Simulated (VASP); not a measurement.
# MnZn3 (Pm-3m) in VASP: single point with PBEsol

Aim: the single point of MnZn3 with PBEsol.

All numbers are computed with VASP 6.6.1; they aren't measurements. Logs are shortened: lines on timing, memory, paths and dates and some standing lists are left out, and cuts for length are marked.

## Step 1: The cell of the first run

It takes space group Pm-3m (No. 221, cubic). Conventional cell: a = 3.860 Å, b = 3.860 Å, c = 3.860 Å, α = 90.00°, β = 90.00°, γ = 90.00°. Within 3.6 Å of Mn (site symmetry m-3m) lie 12 Zn at 2.73 Å. Within 3.6 Å of Zn (site symmetry 4/mmm) lie 4 Mn at 2.73 Å and 8 Zn at 2.73 Å. Within 3.6 Å of Zn (site symmetry 4/mmm) lie 4 Mn at 2.73 Å and 8 Zn at 2.73 Å.

## Step 2: Single point, PBEsol, collinear spin, antiferromagnetic start

Contents of INCAR:

```
SYSTEM = MnZn3
PREC = Accurate ; ENCUT = 520
EDIFF = 1E-7 ; ISMEAR = -1
SIGMA = 0.1 ; LREAL = .False.
LASPH = .True. ; NELM = 150
ALGO = Normal ; ISIF = 2
LWAVE = .False. ; LCHARG = .False.
ISPIN = 2 ; MAGMOM = 3.1 -3.1 0 0 0 0 0 0
LORBIT = 11 ; LMAXMIX = 4
GGA = PS ; NBANDS = 63
KPAR = 4
```

Contents of KPOINTS:

```
Automatic mesh
0
Gamma
  10 5 10
  0 0 0
```

Contents of POSCAR:

```
MnZn3
1.0
    3.8600000000      0.0000000000      0.0000000000
    0.0000000000      7.7200000000      0.0000000000
    0.0000000000      3.8600000000      3.8600000000
Mn Zn
2 6
Direct
    0.0000000000      0.0000000000      0.0000000000
    0.0000000000      0.5000000000      0.0000000000
    0.0000000000      0.0000000000      0.5000000000
    0.0000000000      0.5000000000      0.5000000000
    0.5000000000      0.7500000000      0.5000000000
    0.5000000000      0.2500000000      0.5000000000
    0.5000000000      0.2500000000      0.0000000000
    0.5000000000      0.7500000000      0.0000000000
```

Potentials or basis: VASP PAW PBE potentials, release 64 (Mn_pv, Zn).

Started as:

```sh
$ cat potpaw_PBE.64/Mn_pv/POTCAR potpaw_PBE.64/Zn/POTCAR > POTCAR
$ mpirun -np 4 vasp_std > vasp.out
```

OUTCAR:

```text
SYSTEM = MnZn3
   PREC = Accurate
   ENCUT = 520
   EDIFF = 1E-7
   ISMEAR = -1
   LREAL = .False.
   LASPH = .True.
   NELM = 150
   ISIF = 2
   ISPIN = 2
   LORBIT = 11
   GGA = PS

 ion  position               nearest neighbor table
   1  0.000  0.000  0.000-   3 2.73   5 2.73   7 2.73   8 2.73   3 2.73   4 2.73   6 2.73   4 2.73
                             5 2.73   7 2.73   8 2.73   6 2.73
   2  0.000  0.500  0.000-   4 2.73   6 2.73   7 2.73   8 2.73   3 2.73   4 2.73   5 2.73   3 2.73
                             6 2.73   7 2.73   8 2.73   5 2.73
   3  0.000  0.000  0.500-   1 2.73   5 2.73   6 2.73   8 2.73   1 2.73   2 2.73   7 2.73   2 2.73
                             5 2.73   6 2.73   8 2.73   7 2.73
   4  0.000  0.500  0.500-   2 2.73   5 2.73   6 2.73   7 2.73   1 2.73   2 2.73   8 2.73   1 2.73
                             5 2.73   6 2.73   7 2.73   8 2.73
   5  0.500  0.750  0.500-   2 2.73   3 2.73   4 2.73   8 2.73   1 2.73   7 2.73   8 2.73   7 2.73
                             2 2.73   3 2.73   4 2.73   1 2.73
   6  0.500  0.250  0.500-   1 2.73   3 2.73   4 2.73   7 2.73   2 2.73   7 2.73   8 2.73   8 2.73
                             1 2.73   3 2.73   4 2.73   2 2.73
   7  0.500  0.250  0.000-   1 2.73   2 2.73   3 2.73   6 2.73   4 2.73   5 2.73   6 2.73   5 2.73
                             1 2.73   2 2.73   3 2.73   4 2.73
   8  0.500  0.750  0.000-   1 2.73   2 2.73   4 2.73   5 2.73   3 2.73   5 2.73   6 2.73   6 2.73
                             1 2.73   2 2.73   4 2.73   3 2.73

  LATTYP: Found a simple tetragonal cell.
 ALAT       =     5.4588643508
 C/A-ratio  =     0.7071067812

  Lattice vectors:

 A1 = (   0.0000000000,   3.8600000000,  -3.8600000000)
 A2 = (   0.0000000000,   3.8600000000,   3.8600000000)
 A3 = (   3.8600000000,   0.0000000000,   0.0000000000)

Analysis of symmetry for initial positions (statically):
=====================================================================
 Subroutine PRICEL returns following result:

  LATTYP: Found a simple cubic cell.
 ALAT       =     3.8600000000
[... 12 lines left out ...]
 Subroutine GETGRP returns: Found 16 space group operations
 (whereof 16 operations were pure point group operations)
 out of a pool of 16 trial point group operations.

The static configuration has the point symmetry D_4h.

Analysis of symmetry for dynamics (positions and initial velocities):
=====================================================================
 Subroutine PRICEL returns following result:

  LATTYP: Found a simple cubic cell.
 ALAT       =     3.8600000000
[... 12 lines left out ...]
 Subroutine GETGRP returns: Found 16 space group operations
 (whereof 16 operations were pure point group operations)
 out of a pool of 16 trial point group operations.

The dynamic configuration has the point symmetry D_4h.

Analysis of structural, dynamic, and magnetic symmetry:
=====================================================================
 Subroutine PRICEL returns following result:

  LATTYP: Found a simple cubic cell.
 ALAT       =     3.8600000000
[... 12 lines left out ...]
 Subroutine GETGRP returns: Found 16 space group operations
 (whereof 16 operations were pure point group operations)
 out of a pool of 16 trial point group operations.

The overall configuration has the point symmetry D_4h.

 Subroutine INISYM returns: Found 16 space group operations
 (whereof 16 operations are pure point group operations),
 and found     2 'primitive' translations

----------------------------------------------------------------------------------------

                                     Primitive cell

  volume of cell :      57.5125

  direct lattice vectors                    reciprocal lattice vectors
     3.860000000  0.000000000  0.000000000     0.259067358  0.000000000  0.000000000
     0.000000000  0.000000000 -3.860000000     0.000000000  0.000000000 -0.259067358
     0.000000000  3.860000000  0.000000000     0.000000000  0.259067358  0.000000000

  length of vectors
     3.860000000  3.860000000  3.860000000     0.259067358  0.259067358  0.259067358

  position of ions in fractional coordinates (direct lattice)
     0.000000000  0.000000000  0.000000000
     0.000000000  0.500000000  0.500000000
     0.500000000  0.500000000  0.000000000
     0.500000000  0.000000000  0.500000000

  ion indices of the primitive-cell ions
   primitive index   ion index
                 1           1
                 2           3
                 3           5
                 4           7

----------------------------------------------------------------------------------------

 KPOINTS: Automatic mesh

Automatic generation of k-mesh.
 Grid dimensions read from file:
 generate k-points for:   10    5   10

 Generating k-lattice:

  Cartesian coordinates                     Fractional coordinates (reciprocal lattice)
     0.025906736  0.000000000  0.000000000     0.100000000  0.000000000  0.000000000
     0.000000000  0.025906736 -0.025906736     0.000000000  0.200000000  0.000000000
     0.000000000  0.000000000  0.025906736     0.000000000  0.000000000  0.100000000

  Length of vectors
     0.025906736  0.036637657  0.025906736

  Shift w.r.t. Gamma in fractional coordinates (k-lattice)
     0.000000000  0.000000000  0.000000000

 Subroutine IBZKPT returns following result:
 ===========================================

 Found     72 irreducible k-points:

 Following reciprocal coordinates:
            Coordinates               Weight
  0.000000  0.000000  0.000000      1.000000
  0.100000  0.000000  0.000000      2.000000
  0.200000  0.000000  0.000000      2.000000
  0.300000  0.000000  0.000000      2.000000
  0.400000  0.000000  0.000000      2.000000
  0.500000  0.000000  0.000000      1.000000
[... 16 lines left out ...]
  0.400000  0.000000  0.100000      8.000000
  0.500000  0.000000  0.100000      4.000000
 [... further k-points ...]
   k-points           NKPTS =     72   k-points in BZ     NKDIM =     72   number of bands    NBANDS=     63
   number of dos      NEDOS =    301   number of ions     NIONS =      8
   total plane-waves  NPLWV =  75600
   dimension x,y,z NGX =    30 NGY =   60 NGZ =   42
   dimension x,y,z NGXF=    60 NGYF=  120 NGZF=   84
   ions per type =               2   6
   NGX,Y,Z   is equivalent  to a cutoff of  12.92, 12.92, 12.79 a.u.
   NGXF,Y,Z  is equivalent  to a cutoff of  25.84, 25.84, 25.58 a.u.
 SYSTEM =  MnZn3
   PREC   = accura    normal or accurate (medium, high low for compatibility)
   ISTART =      0    job   : 0-new  1-cont  2-samecut
   ICHARG =      2    charge: 1-file 2-atom 10-const
   ISPIN  =      2    spin polarized calculation?
   LNONCOLLINEAR =      F non collinear calculations
   LSORBIT =      F    spin-orbit coupling
   LASPH  =      T    aspherical Exc in radial PAW
   ENCUT  =  520.0 eV  38.22 Ry    6.18 a.u.   7.18 14.35 10.15*2*pi/ulx,y,z
   NELM   =    150;   NELMIN=  2; NELMDL= -5     # of ELM steps
   EDIFF  = 0.1E-06   stopping-criterion for ELM
   LREAL  =      F    real-space projection
   EDIFFG = 0.1E-05   stopping-criterion for IOM
   NSW    =      0    number of steps for IOM
   IBRION =     -1    ionic relax: 0-MD 1-quasi-New 2-CG
   NFREE  =      0    steps in history (QN), initial steepest desc. (CG)
   ISIF   =      2    stress and relaxation
   ISYM   =      2    0-nonsym 1-usesym 2-fastsym
   POTIM  = 0.5000    time-step for ionic-motion
   TEBEG  =    0.0;   TEEND  =   0.0 temperature during run
   PSTRESS=    0.0 pullay stress
   NELECT =      98.0000    total number of electrons
   NUPDOWN=      -1.0000    fix difference up-down
   EMIN   =  10.00;   EMAX   =-10.00  energy-range for DOS
   EFERMI =   0.00;   METHOD = LEGACY
   ISMEAR =    -1;   SIGMA  =   0.10  broadening in eV -4-tet -1-fermi 0-gaus
   EFERMI_NEDOS =   21; number of points for ismear=-14 and -15
   IALGO  =     38    algorithm
   IMIX   =      4    mixing-type and parameters
     AMIX     =   0.40;   BMIX     =  1.00
     AMIX_MAG =   1.60;   BMIX_MAG =  1.00
  volume/ion in A,a.u.               =      14.38        97.03
  Fermi-wavevector in a.u.,A,eV,Ry     =   1.551980  2.932818 32.771578  2.408643
  Thomas-Fermi vector in A             =   2.656422
   LORBIT       =     11    0 simple, 1 ext, 2 COOP (PROOUT), +10 PAW based schemes
   GGA     = PS    functional components
   LHFCALC =     F    Hartree Fock is set to
   AEXX    =    0.0000 exact exchange contribution
   IVDW    =     0    specifies the selected vdW correction
   LEPSILON=     F    determine dielectric tensor
   LRPA    =     F    only Hartree local field effects (RPA)
 spin polarized calculation
  energy-cutoff  :      520.00
  volume of cell :      115.02
 maximum number of plane-waves:      3192
 NGX is ok and might be reduce to    30
   NGX = 15   NGY = 29   NGZ = 21

 number of electron      97.9999889 magnetization      -0.0000000

 number of electron      97.9999889 magnetization       0.0000000

 Free energy of the ion-electron system (eV)
  ---------------------------------------------------
  ext. energy  EPLUGINS =         0.00000000
  ---------------------------------------------------
  free energy    TOTEN  =       -28.84826064 eV

  energy without entropy =      -28.73403229  energy(sigma->0) =      -28.79114647

 E-fermi :   4.1562     XC(G=0): -12.0994

 val. band max:        4.1480302462   @ k =   0.0000   0.0000   0.3000
 cond. band min:       4.1571106399   @ k =   0.1000   0.0000   0.5000
 fundamental gap:      0.0090803937
 Fermi energy:         4.1561821648

 spin component 1

 k-point     1 :       0.0000    0.0000    0.0000
  band No.  band energies     occupation
      1     -45.1870      1.00000
      2     -45.1420      1.00000
      3     -45.1420      1.00000
      4     -41.9364      1.00000
      5     -41.9307      1.00000
      6     -41.9307      1.00000
[... 1525 lines left out ...]
     60       8.2967      0.00000
     61       8.4240      0.00000

 [... further k-points ...]

 spin component 2

 k-point     1 :       0.0000    0.0000    0.0000
  band No.  band energies     occupation
      1     -45.1870      1.00000
      2     -45.1420      1.00000
      3     -45.1420      1.00000
      4     -41.9364      1.00000
      5     -41.9307      1.00000
      6     -41.9307      1.00000
[... 1525 lines left out ...]
     60       8.2967      0.00000
     61       8.4240      0.00000

 [... further k-points ...]

 [bands above 61 left out]

------------------------ aborting loop because EDIFF is reached ----------------------------------------

  FORCE on cell =-STRESS in cart. coord.  units (eV):
  Direction    XX          YY          ZZ          XY          YZ          ZX
  --------------------------------------------------------------------------------------
  -------------------------------------------------------------------------------------
  Total       -5.3385849     -5.7248709     -5.7248709     -0.0000000      0.0000000      0.0000000
  in kB      -74.3609318    -79.7414942    -79.7414942     -0.0000000      0.0000000      0.0000000
  external PRESSURE =     -77.9479734 kB  Pullay stress =       0.0000000 kB

 VOLUME and BASIS-vectors are now :
 -----------------------------------------------------------------------------
  energy-cutoff  :      520.00
  volume of cell :      115.02
      direct lattice vectors                 reciprocal lattice vectors
     3.860000000  0.000000000  0.000000000     0.259067358  0.000000000  0.000000000
     0.000000000  7.720000000  0.000000000     0.000000000  0.129533679 -0.129533679
     0.000000000  3.860000000  3.860000000     0.000000000  0.000000000  0.259067358

 POSITION                                       TOTAL-FORCE (eV/Angst)
 -----------------------------------------------------------------------------------
      0.00000      0.00000      0.00000        -0.000000      0.000000      0.000000
      0.00000      3.86000      0.00000        -0.000000      0.000000      0.000000
      0.00000      1.93000      1.93000         0.000000      0.000000      0.000000
      0.00000      5.79000      1.93000         0.000000      0.000000      0.000000
      1.93000      7.72000      1.93000        -0.000000     -0.000000      0.000000
      1.93000      3.86000      1.93000        -0.000000      0.000000      0.000000
      1.93000      1.93000      0.00000        -0.000000      0.000000     -0.000000
      1.93000      5.79000      0.00000        -0.000000      0.000000     -0.000000
 -----------------------------------------------------------------------------------
    total drift:                                0.000000      0.000000      0.000000

  FREE ENERGIE OF THE ION-ELECTRON SYSTEM (eV)
  ---------------------------------------------------
  free  energy   TOTEN  =       -28.8482606418 eV

  energy  without entropy=      -28.7340322935  energy(sigma->0) =      -28.79114647

 total charge

# of ion       s       p       d       tot
------------------------------------------
    1        0.263   6.213   5.057  11.533
    2        0.263   6.213   5.057  11.533
    3        0.605   0.500   9.716  10.821
    4        0.605   0.500   9.716  10.821
    5        0.603   0.496   9.717  10.816
    6        0.603   0.496   9.717  10.816
    7        0.603   0.496   9.717  10.816
    8        0.603   0.496   9.717  10.816
--------------------------------------------------
tot          4.147  15.408  68.416  87.972

 magnetization (x)

# of ion       s       p       d       tot
------------------------------------------
    1        0.023   0.034   3.049   3.106
    2       -0.023  -0.034  -3.049  -3.106
    3        0.000   0.000   0.000   0.000
    4        0.000   0.000   0.000   0.000
    5        0.000   0.000   0.000   0.000
    6        0.000   0.000   0.000   0.000
    7        0.000   0.000   0.000   0.000
    8        0.000   0.000   0.000   0.000
--------------------------------------------------
tot          0.000   0.000   0.000   0.000
```

It took 2.9 min on 4 MPI ranks of Intel Xeon 6975P-C (Granite Rapids), shared host; peak memory 0.8 GiB.

Results:

- Free energy: -28.8483 eV
- Pressure: -7.8 GPa
- Band gap on the k mesh: zero (filled and empty bands overlap)
- Net moment: 0.00 μB per cell
- Site moments: Mn +3.11, -3.11; Zn +0.00 μB
- Valence electrons inside the program's atomic spheres: Mn 11.53; Zn 10.82

Stress tensor (GPa, compression positive):
```
-7.44  0.00  0.00
 0.00 -7.97  0.00
 0.00  0.00 -7.97
```

Caveat: the PAW data sets were made with another functional, which shifts forces and pressure a little.
